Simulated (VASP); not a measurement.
# Cu3Pt (Pm-3m) in VASP: further runs

Cu3Pt is run at these levels: r2SCAN; tasks: single point.

All numbers are computed with VASP 6.6.1; they aren't measurements. Logs are shortened: lines on timing, memory, paths and dates and some standing lists are left out, and cuts for length are marked.

### Step 1. The cell of the first run

It takes space group Pm-3m (No. 221, cubic). The conventional cell has a = 3.611 Å, b = 3.611 Å, c = 3.611 Å, α = 90.00°, β = 90.00°, γ = 90.00°. Within 3.4 Å of Cu (site symmetry 4/mmm) lie 8 Cu at 2.55 Å and 4 Pt at 2.55 Å. Within 3.4 Å of Pt (site symmetry m-3m) lie 12 Cu at 2.55 Å.

### Step 2. Single point, r2SCAN

The input, POSCAR:

```
Cu3Pt
1.0
    3.6108080000      0.0000000000      0.0000000000
    0.0000000000      3.6108080000      0.0000000000
    0.0000000000      0.0000000000      3.6108080000
Cu Pt
3 1
Direct
    0.0000000000      0.5000000000      0.5000000000
    0.5000000000      0.0000000000      0.5000000000
    0.5000000000      0.5000000000      0.0000000000
    0.0000000000      0.0000000000      0.0000000000
```

The input, INCAR.step1:

```
ALGO = Normal
EDIFF = 1E-4
ENCUT = 520
GGA = PE
ISMEAR = -1
LASPH = True
LCHARG = False
LREAL = False
LWAVE = True
NBANDS = 30
NELM = 80
PREC = Accurate
SIGMA = 0.1
```

The input, INCAR.step2:

```
ALGO = Normal
EDIFF = 1E-6
ENCUT = 520
ISIF = 2
ISMEAR = -1
ISTART = 1
LASPH = True
LCHARG = True
LELF = True
LMIXTAU = True
LREAL = False
LVHAR = True
LWAVE = False
METAGGA = R2SCAN
NBANDS = 30
NELM = 80
PREC = Accurate
SIGMA = 0.1
```

The input, KPOINTS:

```
k-points
0
Gamma
  9 9 9
```

Potentials or basis: VASP PAW PBE potentials, release 64 (Cu, Pt).

Launch:

```console
$ cat potpaw_PBE.64/Cu/POTCAR potpaw_PBE.64/Pt/POTCAR > POTCAR
$ cp INCAR.step1 INCAR
$ mpirun -np 1 vasp_std > vasp.out
$ cp INCAR.step2 INCAR
$ mpirun -np 1 vasp_std > vasp.out
```

OUTCAR:

```text
EDIFF = 1E-6
   ENCUT = 520
   ISIF = 2
   ISMEAR = -1
   ISTART = 1
   LASPH = True
   LREAL = False
   METAGGA = R2SCAN
   NELM = 80
   PREC = Accurate

 ion  position               nearest neighbor table
   1  0.000  0.500  0.500-   2 2.55   3 2.55   4 2.55   3 2.55   4 2.55   2 2.55   4 2.55   4 2.55
                             2 2.55   3 2.55   3 2.55   2 2.55
   2  0.500  0.000  0.500-   1 2.55   3 2.55   4 2.55   3 2.55   4 2.55   1 2.55   3 2.55   3 2.55
                             1 2.55   4 2.55   4 2.55   1 2.55
   3  0.500  0.500  0.000-   1 2.55   2 2.55   4 2.55   1 2.55   2 2.55   2 2.55   4 2.55   2 2.55
                             1 2.55   4 2.55   1 2.55   4 2.55
   4  0.000  0.000  0.000-   1 2.55   2 2.55   3 2.55   1 2.55   2 2.55   1 2.55   3 2.55   1 2.55
                             2 2.55   3 2.55   2 2.55   3 2.55

  LATTYP: Found a simple cubic cell.
 ALAT       =     3.6108080000

  Lattice vectors:

 A1 = (   3.6108080000,   0.0000000000,   0.0000000000)
 A2 = (   0.0000000000,   3.6108080000,   0.0000000000)
 A3 = (   0.0000000000,   0.0000000000,   3.6108080000)

Analysis of symmetry for initial positions (statically):
=====================================================================
 Subroutine PRICEL returns:
 Original cell was already a primitive cell.

 Routine SETGRP: Setting up the symmetry group for a
 simple cubic supercell.

 Subroutine GETGRP returns: Found 48 space group operations
 (whereof 48 operations were pure point group operations)
 out of a pool of 48 trial point group operations.

The static configuration has the point symmetry O_h .

Analysis of symmetry for dynamics (positions and initial velocities):
=====================================================================
 Subroutine PRICEL returns:
 Original cell was already a primitive cell.

 Routine SETGRP: Setting up the symmetry group for a
 simple cubic supercell.

 Subroutine GETGRP returns: Found 48 space group operations
 (whereof 48 operations were pure point group operations)
 out of a pool of 48 trial point group operations.

The dynamic configuration has the point symmetry O_h .

 Subroutine INISYM returns: Found 48 space group operations
 (whereof 48 operations are pure point group operations),
 and found     1 'primitive' translations

----------------------------------------------------------------------------------------

                                     Primitive cell

  volume of cell :      47.0775

  direct lattice vectors                    reciprocal lattice vectors
     3.610808000  0.000000000  0.000000000     0.276946323  0.000000000  0.000000000
     0.000000000  3.610808000  0.000000000     0.000000000  0.276946323  0.000000000
     0.000000000  0.000000000  3.610808000     0.000000000  0.000000000  0.276946323

  length of vectors
     3.610808000  3.610808000  3.610808000     0.276946323  0.276946323  0.276946323

  position of ions in fractional coordinates (direct lattice)
     0.000000000  0.500000000  0.500000000
     0.500000000  0.000000000  0.500000000
     0.500000000  0.500000000  0.000000000
     0.000000000  0.000000000  0.000000000

  ion indices of the primitive-cell ions
   primitive index   ion index
                 1           1
                 2           2
                 3           3
                 4           4

----------------------------------------------------------------------------------------

 KPOINTS: k-points

Automatic generation of k-mesh.
 Grid dimensions read from file:
 generate k-points for:    9    9    9

 Generating k-lattice:

  Cartesian coordinates                     Fractional coordinates (reciprocal lattice)
     0.030771814  0.000000000  0.000000000     0.111111111  0.000000000  0.000000000
     0.000000000  0.030771814  0.000000000     0.000000000  0.111111111  0.000000000
     0.000000000  0.000000000  0.030771814     0.000000000  0.000000000  0.111111111

  Length of vectors
     0.030771814  0.030771814  0.030771814

  Shift w.r.t. Gamma in fractional coordinates (k-lattice)
     0.000000000  0.000000000  0.000000000

 Subroutine IBZKPT returns following result:
 ===========================================

 Found     35 irreducible k-points:

 Following reciprocal coordinates:
            Coordinates               Weight
  0.000000  0.000000  0.000000      1.000000
  0.111111  0.000000  0.000000      6.000000
  0.222222  0.000000  0.000000      6.000000
  0.333333  0.000000  0.000000      6.000000
  0.444444  0.000000  0.000000      6.000000
  0.111111  0.111111  0.000000     12.000000
[... 16 lines left out ...]
  0.333333  0.333333  0.111111     24.000000
  0.444444  0.333333  0.111111     48.000000
 [... further k-points ...]
   k-points           NKPTS =     35   k-points in BZ     NKDIM =     35   number of bands    NBANDS=     30
   number of dos      NEDOS =    301   number of ions     NIONS =      4
   total plane-waves  NPLWV =  21952
   dimension x,y,z NGX =    28 NGY =   28 NGZ =   28
   dimension x,y,z NGXF=    56 NGYF=   56 NGZF=   56
   ions per type =               3   1
   NGX,Y,Z   is equivalent  to a cutoff of  12.89, 12.89, 12.89 a.u.
   NGXF,Y,Z  is equivalent  to a cutoff of  25.78, 25.78, 25.78 a.u.
 SYSTEM =  unknown system
   PREC   = accura    normal or accurate (medium, high low for compatibility)
   ISTART =      1    job   : 0-new  1-cont  2-samecut
   ICHARG =      0    charge: 1-file 2-atom 10-const
   ISPIN  =      1    spin polarized calculation?
   LNONCOLLINEAR =      F non collinear calculations
   LSORBIT =      F    spin-orbit coupling
   LASPH  =      T    aspherical Exc in radial PAW
   ENCUT  =  520.0 eV  38.22 Ry    6.18 a.u.   6.71  6.71  6.71*2*pi/ulx,y,z
   NELM   =     80;   NELMIN=  2; NELMDL=  0     # of ELM steps
   EDIFF  = 0.1E-05   stopping-criterion for ELM
   LREAL  =      F    real-space projection
   EDIFFG = 0.1E-04   stopping-criterion for IOM
   NSW    =      0    number of steps for IOM
   IBRION =     -1    ionic relax: 0-MD 1-quasi-New 2-CG
   NFREE  =      0    steps in history (QN), initial steepest desc. (CG)
   ISIF   =      2    stress and relaxation
   ISYM   =      2    0-nonsym 1-usesym 2-fastsym
   POTIM  = 0.5000    time-step for ionic-motion
   TEBEG  =    0.0;   TEEND  =   0.0 temperature during run
   PSTRESS=    0.0 pullay stress
   NELECT =      43.0000    total number of electrons
   NUPDOWN=      -1.0000    fix difference up-down
   EMIN   =  10.00;   EMAX   =-10.00  energy-range for DOS
   EFERMI =   0.00;   METHOD = LEGACY
   ISMEAR =    -1;   SIGMA  =   0.10  broadening in eV -4-tet -1-fermi 0-gaus
   EFERMI_NEDOS =   21; number of points for ismear=-14 and -15
   IALGO  =     38    algorithm
   IMIX   =      4    mixing-type and parameters
     AMIX     =   0.40;   BMIX     =  1.00
     AMIX_MAG =   1.60;   BMIX_MAG =  1.00
  volume/ion in A,a.u.               =      11.77        79.42
  Fermi-wavevector in a.u.,A,eV,Ry     =   1.588400  3.001641 34.327704  2.523015
  Thomas-Fermi vector in A             =   2.687410
   LORBIT       =      0    0 simple, 1 ext, 2 COOP (PROOUT), +10 PAW based schemes
   METAGGA = R2SCAN    functional components
   LHFCALC =     F    Hartree Fock is set to
   AEXX    =    0.0000 exact exchange contribution
   IVDW    =     0    specifies the selected vdW correction
   LEPSILON=     F    determine dielectric tensor
   LRPA    =     F    only Hartree local field effects (RPA)
 non-spin polarized calculation
  energy-cutoff  :      520.00
  volume of cell :       47.08
 maximum number of plane-waves:      1309
 NGX is ok and might be reduce to    28
   NGX = 13   NGY = 13   NGZ = 13

 number of electron      42.9999918 magnetization

 Free energy of the ion-electron system (eV)
  ---------------------------------------------------
  ext. energy  EPLUGINS =         0.00000000
  ---------------------------------------------------
  free energy    TOTEN  =       -84.51009152 eV

  energy without entropy =      -84.45596276  energy(sigma->0) =      -84.48302714

 E-fermi :   9.1826     XC(G=0): -14.4518

 val. band max:        9.1765856188   @ k =   0.4444   0.4444   0.0000
 cond. band min:       9.1854903814   @ k =   0.4444   0.4444   0.1111
 fundamental gap:      0.0089047626
 Fermi energy:         9.1825738526

 k-point     1 :       0.0000    0.0000    0.0000
  band No.  band energies     occupation
      1      -1.0124      2.00000
      2       2.8994      2.00000
      3       2.8994      2.00000
      4       3.8909      2.00000
      5       3.8909      2.00000
      6       3.8909      2.00000
[... 22 lines left out ...]
     29      21.9088      0.00000
     30      21.9088      0.00000

 k-point     2 :       0.1111    0.0000    0.0000
  band No.  band energies     occupation
      1      -0.8414      2.00000
      2       2.9800      2.00000
      3       2.9857      2.00000
      4       3.9420      2.00000
      5       3.9525      2.00000
      6       3.9525      2.00000
[... 22 lines left out ...]
     29      21.8672      0.00000
     30      21.8672      0.00000

 k-point     3 :       0.2222    0.0000    0.0000
  band No.  band energies     occupation
      1      -0.3426      2.00000
      2       3.1703      2.00000
      3       3.2003      2.00000
      4       4.0867      2.00000
      5       4.1360      2.00000
      6       4.1360      2.00000
[... 22 lines left out ...]
     29      21.5391      0.00000
     30      21.7148      0.00000

 k-point     4 :       0.3333    0.0000    0.0000
  band No.  band energies     occupation
      1       0.4310      2.00000
      2       3.1717      2.00000
      3       3.4887      2.00000
      4       4.2939      2.00000
      5       4.4309      2.00000
      6       4.4309      2.00000
[... 616 lines left out ...]
     29      22.5271      0.00000
     30      23.3672      0.00000

 k-point    23 :       0.3333    0.3333    0.1111
  band No.  band energies     occupation
      1       1.8140      2.00000
      2       3.5982      2.00000
      3       3.9712      2.00000
      4       4.4847      2.00000
      5       4.7746      2.00000
      6       4.7771      2.00000
[... 22 lines left out ...]
     29      23.6319      0.00000
     30      23.7040      0.00000

 k-point    24 :       0.4444    0.3333    0.1111
  band No.  band energies     occupation
      1       2.5631      2.00000
      2       3.2444      2.00000
      3       4.0813      2.00000
      4       4.4458      2.00000
      5       4.7751      2.00000
      6       5.1738      2.00000
[... 22 lines left out ...]
     29      22.5589      0.00000
     30      23.2647      0.00000

 [... further k-points ...]

------------------------ aborting loop because EDIFF is reached ----------------------------------------

  FORCE on cell =-STRESS in cart. coord.  units (eV):
  Direction    XX          YY          ZZ          XY          YZ          ZX
  --------------------------------------------------------------------------------------
  -------------------------------------------------------------------------------------
  Total        4.2241857      4.2241857      4.2241857      0.0000000      0.0000000     -0.0000000
  in kB      143.7607716    143.7607716    143.7607716      0.0000000      0.0000000     -0.0000000
  external PRESSURE =     143.7607716 kB  Pullay stress =       0.0000000 kB

 VOLUME and BASIS-vectors are now :
 -----------------------------------------------------------------------------
  energy-cutoff  :      520.00
  volume of cell :       47.08
      direct lattice vectors                 reciprocal lattice vectors
     3.610808000  0.000000000  0.000000000     0.276946323  0.000000000  0.000000000
     0.000000000  3.610808000  0.000000000     0.000000000  0.276946323  0.000000000
     0.000000000  0.000000000  3.610808000     0.000000000  0.000000000  0.276946323

 POSITION                                       TOTAL-FORCE (eV/Angst)
 -----------------------------------------------------------------------------------
      0.00000      1.80540      1.80540         0.000000      0.000000      0.000000
      1.80540      0.00000      1.80540         0.000000      0.000000      0.000000
      1.80540      1.80540      0.00000         0.000000      0.000000      0.000000
      0.00000      0.00000      0.00000         0.000000      0.000000      0.000000
 -----------------------------------------------------------------------------------
    total drift:                                0.000000      0.000000      0.000000

  FREE ENERGIE OF THE ION-ELECTRON SYSTEM (eV)
  ---------------------------------------------------
  free  energy   TOTEN  =       -84.5100915158 eV

  energy  without entropy=      -84.4559627648  energy(sigma->0) =      -84.48302714
```

It took 88 s on 1 thread of Intel Xeon 6975P-C (Granite Rapids), shared host; peak memory 0.19 GiB.

Results:

```yaml
Free_energy: -84.5101 eV
Pressure: 14.4 GPa
Band_gap_on_the_k_mesh: zero (an odd number of electrons rules out a gap without spin polarisation)
```

Levels at points of the mesh, in eV from the Fermi level:
| k point | band 17 | band 18 | band 19 | band 20 | band 21 | band 22 | band 23 | band 24 | band 25 | band 26 |
| --- | --- | --- | --- | --- | --- | --- | --- | --- | --- | --- |
| (0.00, 0.00, 0.00) | -0.80 | -0.80 | -0.11 | -0.11 | -0.11 | 1.95 | 1.95 | 1.95 | 7.99 | 10.20 |

Caveat: the cell stands under pressure; the PAW data sets were made with another functional, which shifts forces and pressure a little; spin-orbit coupling is left out, which moves the levels of the heavy elements.

### Step 3. Single point, r2SCAN

This run uses another cell than the first one, of 12.02 Å³/atom.

The input, POSCAR:

```
Cu3Pt
1.0
    3.6362370600      0.0000000000      0.0000000000
    0.0000000000      3.6362370600      0.0000000000
    0.0000000000      0.0000000000      3.6362370600
Cu Pt
3 1
Direct
    0.0000000000      0.5000000000      0.5000000000
    0.5000000000      0.0000000000      0.5000000000
    0.5000000000      0.5000000000      0.0000000000
    0.0000000000      0.0000000000      0.0000000000
```

The input, INCAR.step1:

```
ALGO = Normal
EDIFF = 1E-4
ENCUT = 520
GGA = PE
ISMEAR = -1
LASPH = T
LCHARG = F
LREAL = F
LWAVE = T
NBANDS = 30
NELM = 60
PREC = Accurate
SIGMA = 0.1
```

The input, INCAR.step2:

```
ALGO = Normal
EDIFF = 1E-6
ENCUT = 520
ISIF = 2
ISMEAR = -1
ISTART = 1
LASPH = T
LCHARG = F
LMIXTAU = T
LREAL = F
LWAVE = F
METAGGA = R2SCAN
NBANDS = 30
NELM = 60
PREC = Accurate
SIGMA = 0.1
```

KPOINTS is that of step 2.

Potentials or basis: VASP PAW PBE potentials, release 64 (Cu, Pt).

Launch:

```console
$ cat potpaw_PBE.64/Cu/POTCAR potpaw_PBE.64/Pt/POTCAR > POTCAR
$ cp INCAR.step1 INCAR
$ mpirun -np 1 vasp_std > vasp.out
$ cp INCAR.step2 INCAR
$ mpirun -np 1 vasp_std > vasp.out
```

It took 96 s on 1 thread of Intel Xeon 6975P-C (Granite Rapids), shared host; peak memory 0.19 GiB.

It converged, with:

* Free energy: -84.5842 eV
* Pressure: 9.2 GPa
* Band gap on the k mesh: zero (an odd number of electrons rules out a gap without spin polarisation)

Levels at points of the mesh, in eV from the Fermi level:
| k point | band 18 | band 19 | band 20 | band 21 | band 22 | band 23 | band 24 | band 25 |
| --- | --- | --- | --- | --- | --- | --- | --- | --- |
| (0.00, 0.00, 0.00) | -0.79 | -0.12 | -0.12 | -0.12 | 1.97 | 1.97 | 1.97 | 7.84 |

Caveat: the cell stands under pressure; the PAW data sets were made with another functional, which shifts forces and pressure a little; spin-orbit coupling is left out, which moves the levels of the heavy elements.
